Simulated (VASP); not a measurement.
# LaGe2 (I4_1/amd) in VASP: electric field gradients with PBEsol

Aim: the electric field gradients of LaGe2 with PBEsol.

Program: VASP 6.6.1. These are calculated values, not measurements. Logs are shortened: lines on timing, memory, paths and dates and some standing lists are left out, and cuts for length are marked.

## (1) The cell of the first run

It takes space group I4_1/amd (No. 141, tetragonal). Conventional cell: a = 4.321 Å, b = 4.321 Å, c = 15.681 Å, α = 90.00°, β = 90.00°, γ = 90.00°. La (site symmetry -4m2) has 12 Ge at 3.32 to 3.41 Å and 8 La at 4.32 to 4.48 Å within 4.5 Å. Ge (site symmetry 2mm) has 3 Ge at 2.54 to 2.58 Å and 6 La at 3.32 to 3.41 Å within 3.5 Å.

## (2) Electric field gradients, PBEsol

The input, INCAR:

```
SYSTEM = LaGe2
ALGO = Normal ; EDIFF = 1E-8
ENCUT = 520 ; GGA = PS
ISIF = 2 ; ISMEAR = -1
LASPH = .TRUE. ; LCHARG = .FALSE.
LEFG = .TRUE. ; LREAL = .FALSE.
LWAVE = .FALSE. ; NBANDS = 48
NELM = 100 ; PREC = Accurate
SIGMA = 0.08
```

The input, KPOINTS:

```
k-points
0
G
  9 9 9
  0 0 0
```

The input, POSCAR:

```
LaGe2
1.0
   -2.1604920000      2.1604920000      7.8405470000
    2.1604920000     -2.1604920000      7.8405470000
    2.1604920000      2.1604920000     -7.8405470000
La Ge
2 4
Direct
    0.2500000000      0.7500000000      0.5000000000
    0.5000000000      0.5000000000      0.0000000000
    0.6678760000      0.1678760000      0.5000000000
    0.0821240000      0.0821240000      0.0000000000
    0.8321240000      0.3321240000      0.5000000000
    0.9178760000      0.9178760000      0.0000000000
```

Potentials or basis: VASP PAW PBE potentials, release 64 (La, Ge_d).

On the command line:

```console
$ cat potpaw_PBE.64/La/POTCAR potpaw_PBE.64/Ge_d/POTCAR > POTCAR
$ mpirun -np 1 vasp_std > vasp.out
```

OUTCAR:

```text
SYSTEM = LaGe2
   EDIFF = 1E-8
   ENCUT = 520
   GGA = PS
   ISIF = 2
   ISMEAR = -1
   LASPH = .TRUE.
   LREAL = .FALSE.
   NELM = 100
   PREC = Accurate

 ion  position               nearest neighbor table
   1  0.250  0.750  0.500-
   2  0.500  0.500  0.000-
   3  0.668  0.168  0.500-   4 2.54   4 2.54   5 2.58
   4  0.082  0.082  0.000-   3 2.54   3 2.54   6 2.58
   5  0.832  0.332  0.500-   6 2.54   6 2.54   3 2.58
   6  0.918  0.918  0.000-   5 2.54   5 2.54   4 2.58

  LATTYP: Found a body centered tetragonal cell.
 ALAT       =     4.3209840000
 C/A-ratio  =     3.6290562520

  Lattice vectors:

 A1 = (  -2.1604920000,   2.1604920000,   7.8405470000)
 A2 = (   2.1604920000,  -2.1604920000,   7.8405470000)
 A3 = (   2.1604920000,   2.1604920000,  -7.8405470000)

Analysis of symmetry for initial positions (statically):
=====================================================================
 Subroutine PRICEL returns:
 Original cell was already a primitive cell.

 Routine SETGRP: Setting up the symmetry group for a
 body centered tetragonal supercell.

 Subroutine GETGRP returns: Found 16 space group operations
 (whereof  8 operations were pure point group operations)
 out of a pool of 16 trial point group operations.

The static configuration has the point symmetry D_2d.
 The point group associated with its full space group is D_4h.

Analysis of symmetry for dynamics (positions and initial velocities):
=====================================================================
 Subroutine PRICEL returns:
 Original cell was already a primitive cell.

 Routine SETGRP: Setting up the symmetry group for a
 body centered tetragonal supercell.

 Subroutine GETGRP returns: Found 16 space group operations
 (whereof  8 operations were pure point group operations)
 out of a pool of 16 trial point group operations.

The dynamic configuration has the point symmetry D_2d.
 The point group associated with its full space group is D_4h.

 Subroutine INISYM returns: Found 16 space group operations
 (whereof  8 operations are pure point group operations),
 and found     1 'primitive' translations

[... 155 lines left out ...]

 k-point     1 :       0.0000    0.0000    0.0000
  band No.  band energies     occupation
      1     -25.5192      2.00000
      2     -25.5026      2.00000
      3     -17.1911      2.00000
      4     -17.1829      2.00000
      5     -17.1829      2.00000
      6     -17.1143      2.00000
[... 1213 lines left out ...]
     47       9.2524      0.00000
     48       9.2682      0.00000

 [... further k-points ...]

------------------------ aborting loop because EDIFF is reached ----------------------------------------

  FORCE on cell =-STRESS in cart. coord.  units (eV):
  Direction    XX          YY          ZZ          XY          YZ          ZX
  --------------------------------------------------------------------------------------
  -------------------------------------------------------------------------------------
  Total       -2.8038601     -2.8038601     -2.9207920      0.0000000     -0.0000000      0.0000000
  in kB      -30.6870568    -30.6870568    -31.9668275      0.0000000     -0.0000000      0.0000000
  external PRESSURE =     -31.1136470 kB  Pullay stress =       0.0000000 kB

 VOLUME and BASIS-vectors are now :
 -----------------------------------------------------------------------------
  energy-cutoff  :      520.00
  volume of cell :      146.39
      direct lattice vectors                 reciprocal lattice vectors
    -2.160492000  2.160492000  7.840547000     0.000000000  0.231428767  0.063771061
     2.160492000 -2.160492000  7.840547000     0.231428767  0.000000000  0.063771061
     2.160492000  2.160492000 -7.840547000     0.231428767  0.231428767  0.000000000

 POSITION                                       TOTAL-FORCE (eV/Angst)
 -----------------------------------------------------------------------------------
      2.16049     -0.00000      3.92027         0.000000      0.000000     -0.000000
      0.00000      0.00000      7.84055         0.000000      0.000000     -0.000000
     -0.00000      2.16049      2.63248        -0.000000      0.000000      0.063703
      0.00000      0.00000      1.28779         0.000000     -0.000000     -0.063703
      0.00000      2.16049      5.20807        -0.000000      0.000000     -0.063703
      0.00000      0.00000     14.39330         0.000000     -0.000000      0.063703
 -----------------------------------------------------------------------------------
    total drift:                                0.000000     -0.000000     -0.000000

  FREE ENERGIE OF THE ION-ELECTRON SYSTEM (eV)
  ---------------------------------------------------
  free  energy   TOTEN  =       -34.8035729483 eV

  energy  without entropy=      -34.7521074984  energy(sigma->0) =      -34.77784022

 Electric field gradients (V/A^2)
---------------------------------------------------------------------
 ion       V_xx      V_yy      V_zz      V_xy      V_xz      V_yz
---------------------------------------------------------------------
   1     -16.625   -16.625    33.251    -0.000    -0.000    -0.000
   2     -16.625   -16.625    33.251    -0.000    -0.000    -0.000
   3     -79.885    33.728    46.157    -0.001    -0.001    -0.001
   4     -79.885    33.728    46.157    -0.001    -0.001    -0.001
   5      33.728   -79.885    46.157    -0.001    -0.001    -0.001
   6      33.728   -79.885    46.157    -0.001    -0.001    -0.001
---------------------------------------------------------------------

 Electric field gradients after diagonalization (V/A^2)
 (convention: |V_zz| > |V_xx| > |V_yy|)
----------------------------------------------------------------------
 ion       V_xx      V_yy      V_zz     asymmetry (V_yy - V_xx)/ V_zz
----------------------------------------------------------------------
   1     -16.626   -16.625    33.251       0.000
   2     -16.626   -16.625    33.251       0.000
   3      46.157    33.728   -79.885       0.156
   4      46.157    33.728   -79.885       0.156
   5      46.157    33.728   -79.885       0.156
   6      46.157    33.728   -79.885       0.156
----------------------------------------------------------------------

           NMR quadrupolar parameters

 Cq : quadrupolar parameter    Cq=e*Q*V_zz/h
 eta: asymmetry parameters     (V_yy - V_xx)/ V_zz
 Q  : nuclear electric quadrupole moment in mb (millibarn)
----------------------------------------------------------------------
 ion       Cq(MHz)       eta       Q (mb)
----------------------------------------------------------------------
   1       0.080       0.000       1.000
   2       0.080       0.000       1.000
   3      -0.193       0.156       1.000
   4      -0.193       0.156       1.000
   5      -0.193       0.156       1.000
   6      -0.193       0.156       1.000
----------------------------------------------------------------------
```

OSZICAR:

```text
N       E                     dE             d eps       ncg     rms          rms(c)
DAV:   1     0.884681331103E+03    0.88468E+03   -0.33146E+04  7616   0.369E+03
DAV:   2     0.219510164237E+03   -0.66517E+03   -0.59810E+03  8096   0.813E+02
DAV:   3    -0.793588582585E+01   -0.22745E+03   -0.22227E+03 10096   0.300E+02
DAV:   4    -0.329278774046E+02   -0.24992E+02   -0.24145E+02 11072   0.985E+01
DAV:   5    -0.347885840532E+02   -0.18607E+01   -0.18346E+01 13208   0.290E+01    0.524E+00
DAV:   6    -0.348359710706E+02   -0.47387E-01   -0.21595E+00 13128   0.831E+00    0.274E+00
DAV:   7    -0.348003451138E+02    0.35626E-01   -0.36391E-01 12896   0.409E+00    0.534E-01
DAV:   8    -0.348030678847E+02   -0.27228E-02   -0.45448E-02 12888   0.141E+00    0.158E-01
DAV:   9    -0.348034842832E+02   -0.41640E-03   -0.61815E-03 12952   0.583E-01    0.529E-02
DAV:  10    -0.348035584318E+02   -0.74149E-04   -0.78370E-04 12488   0.179E-01    0.227E-02
DAV:  11    -0.348035706431E+02   -0.12211E-04   -0.12066E-04 13064   0.672E-02    0.568E-03
DAV:  12    -0.348035723615E+02   -0.17184E-05   -0.16804E-05 12720   0.261E-02    0.258E-03
DAV:  13    -0.348035727529E+02   -0.39138E-06   -0.28993E-06 13232   0.963E-03    0.189E-03
DAV:  14    -0.348035729052E+02   -0.15231E-06   -0.52241E-07 12816   0.398E-03    0.818E-04
DAV:  15    -0.348035729461E+02   -0.40902E-07   -0.12763E-07 10840   0.208E-03    0.218E-04
DAV:  16    -0.348035729333E+02    0.12771E-07   -0.17872E-08  6744   0.950E-04    0.126E-04
DAV:  17    -0.348035729473E+02   -0.13957E-07   -0.44505E-09  5632   0.761E-04    0.287E-05
DAV:  18    -0.348035729483E+02   -0.99681E-09   -0.19272E-09  5400   0.626E-04
   1 F= -.34803573E+02 E0= -.34777840E+02  d E =-.514654E-01
```

stdout:

```text
POSCAR found type information on POSCAR LaGe
 POSCAR found :  2 types and       6 ions
 scaLAPACK will be used
 -----------------------------------------------------------------------------
|                                                                             |
|                                                                             |
|     You enforced a specific xc type in the INCAR file but a different       |
|     I HOPE YOU KNOW WHAT YOU ARE DOING!                                     |
|                                                                             |
 -----------------------------------------------------------------------------

 LDA part: xc-table for (Slater+PW92), standard interpolation
 POSCAR, INCAR and KPOINTS ok, starting setup
 FFT: planning ... GRIDC
 FFT: planning ... GRID_SOFT
 FFT: planning ... GRID
 WAVECAR not read
 entering main loop
ion   1

ion   2

ion   3

ion   4

ion   5

ion   6
```

It took 42 min on 1 thread of Intel Xeon Platinum 8259CL at 2.50GHz (Skylake/Cascade Lake), shared host; peak memory 0.85 GiB.

Results:

```
Free energy                             : -34.8036 eV
Pressure                                : -3.1 GPa
Largest force                           : 0.064 eV/Å
Band gap on the k mesh                  : zero (bands 39 and 40 overlap by 1.19 eV)
Largest electric field gradient by atom : La +33.3; Ge -79.9 V/Å²
```

Forces on the atoms (eV/Å):
```
La   0.000  0.000  0.000
La   0.000  0.000  0.000
Ge   0.000  0.000  0.064
Ge   0.000  0.000 -0.064
Ge   0.000  0.000 -0.064
Ge   0.000  0.000  0.064
```

Stress tensor (GPa, compression positive):
```
-3.07  0.00  0.00
 0.00 -3.07  0.00
 0.00  0.00 -3.20
```

Levels at points of the mesh, in eV from the Fermi level:
| k point | band 37 | band 38 | band 39 | band 40 | band 41 | band 42 |
| --- | --- | --- | --- | --- | --- | --- |
| (0.00, 0.00, 0.00) | -1.74 | -0.67 | -0.59 | -0.52 | 0.99 | 1.25 |

Electric field gradients, principal values (V/Å²):
| atom | least | middle | greatest (by size) |
| --- | --- | --- | --- |
| 1 La | -16.625 | -16.626 | 33.251 |
| 2 La | -16.625 | -16.626 | 33.251 |
| 3 Ge | 33.728 | 46.157 | -79.885 |
| 4 Ge | 33.728 | 46.157 | -79.885 |
| 5 Ge | 33.728 | 46.157 | -79.885 |
| 6 Ge | 33.728 | 46.157 | -79.885 |

Caveat: the cell stands under tension; without QUAD_EFG the Cq values of the log hold for a quadrupole moment of 1 mb, not for the nuclei; the PAW data sets were made with another functional, which shifts forces and pressure a little; spin-orbit coupling is left out, which moves the levels of the heavy elements.
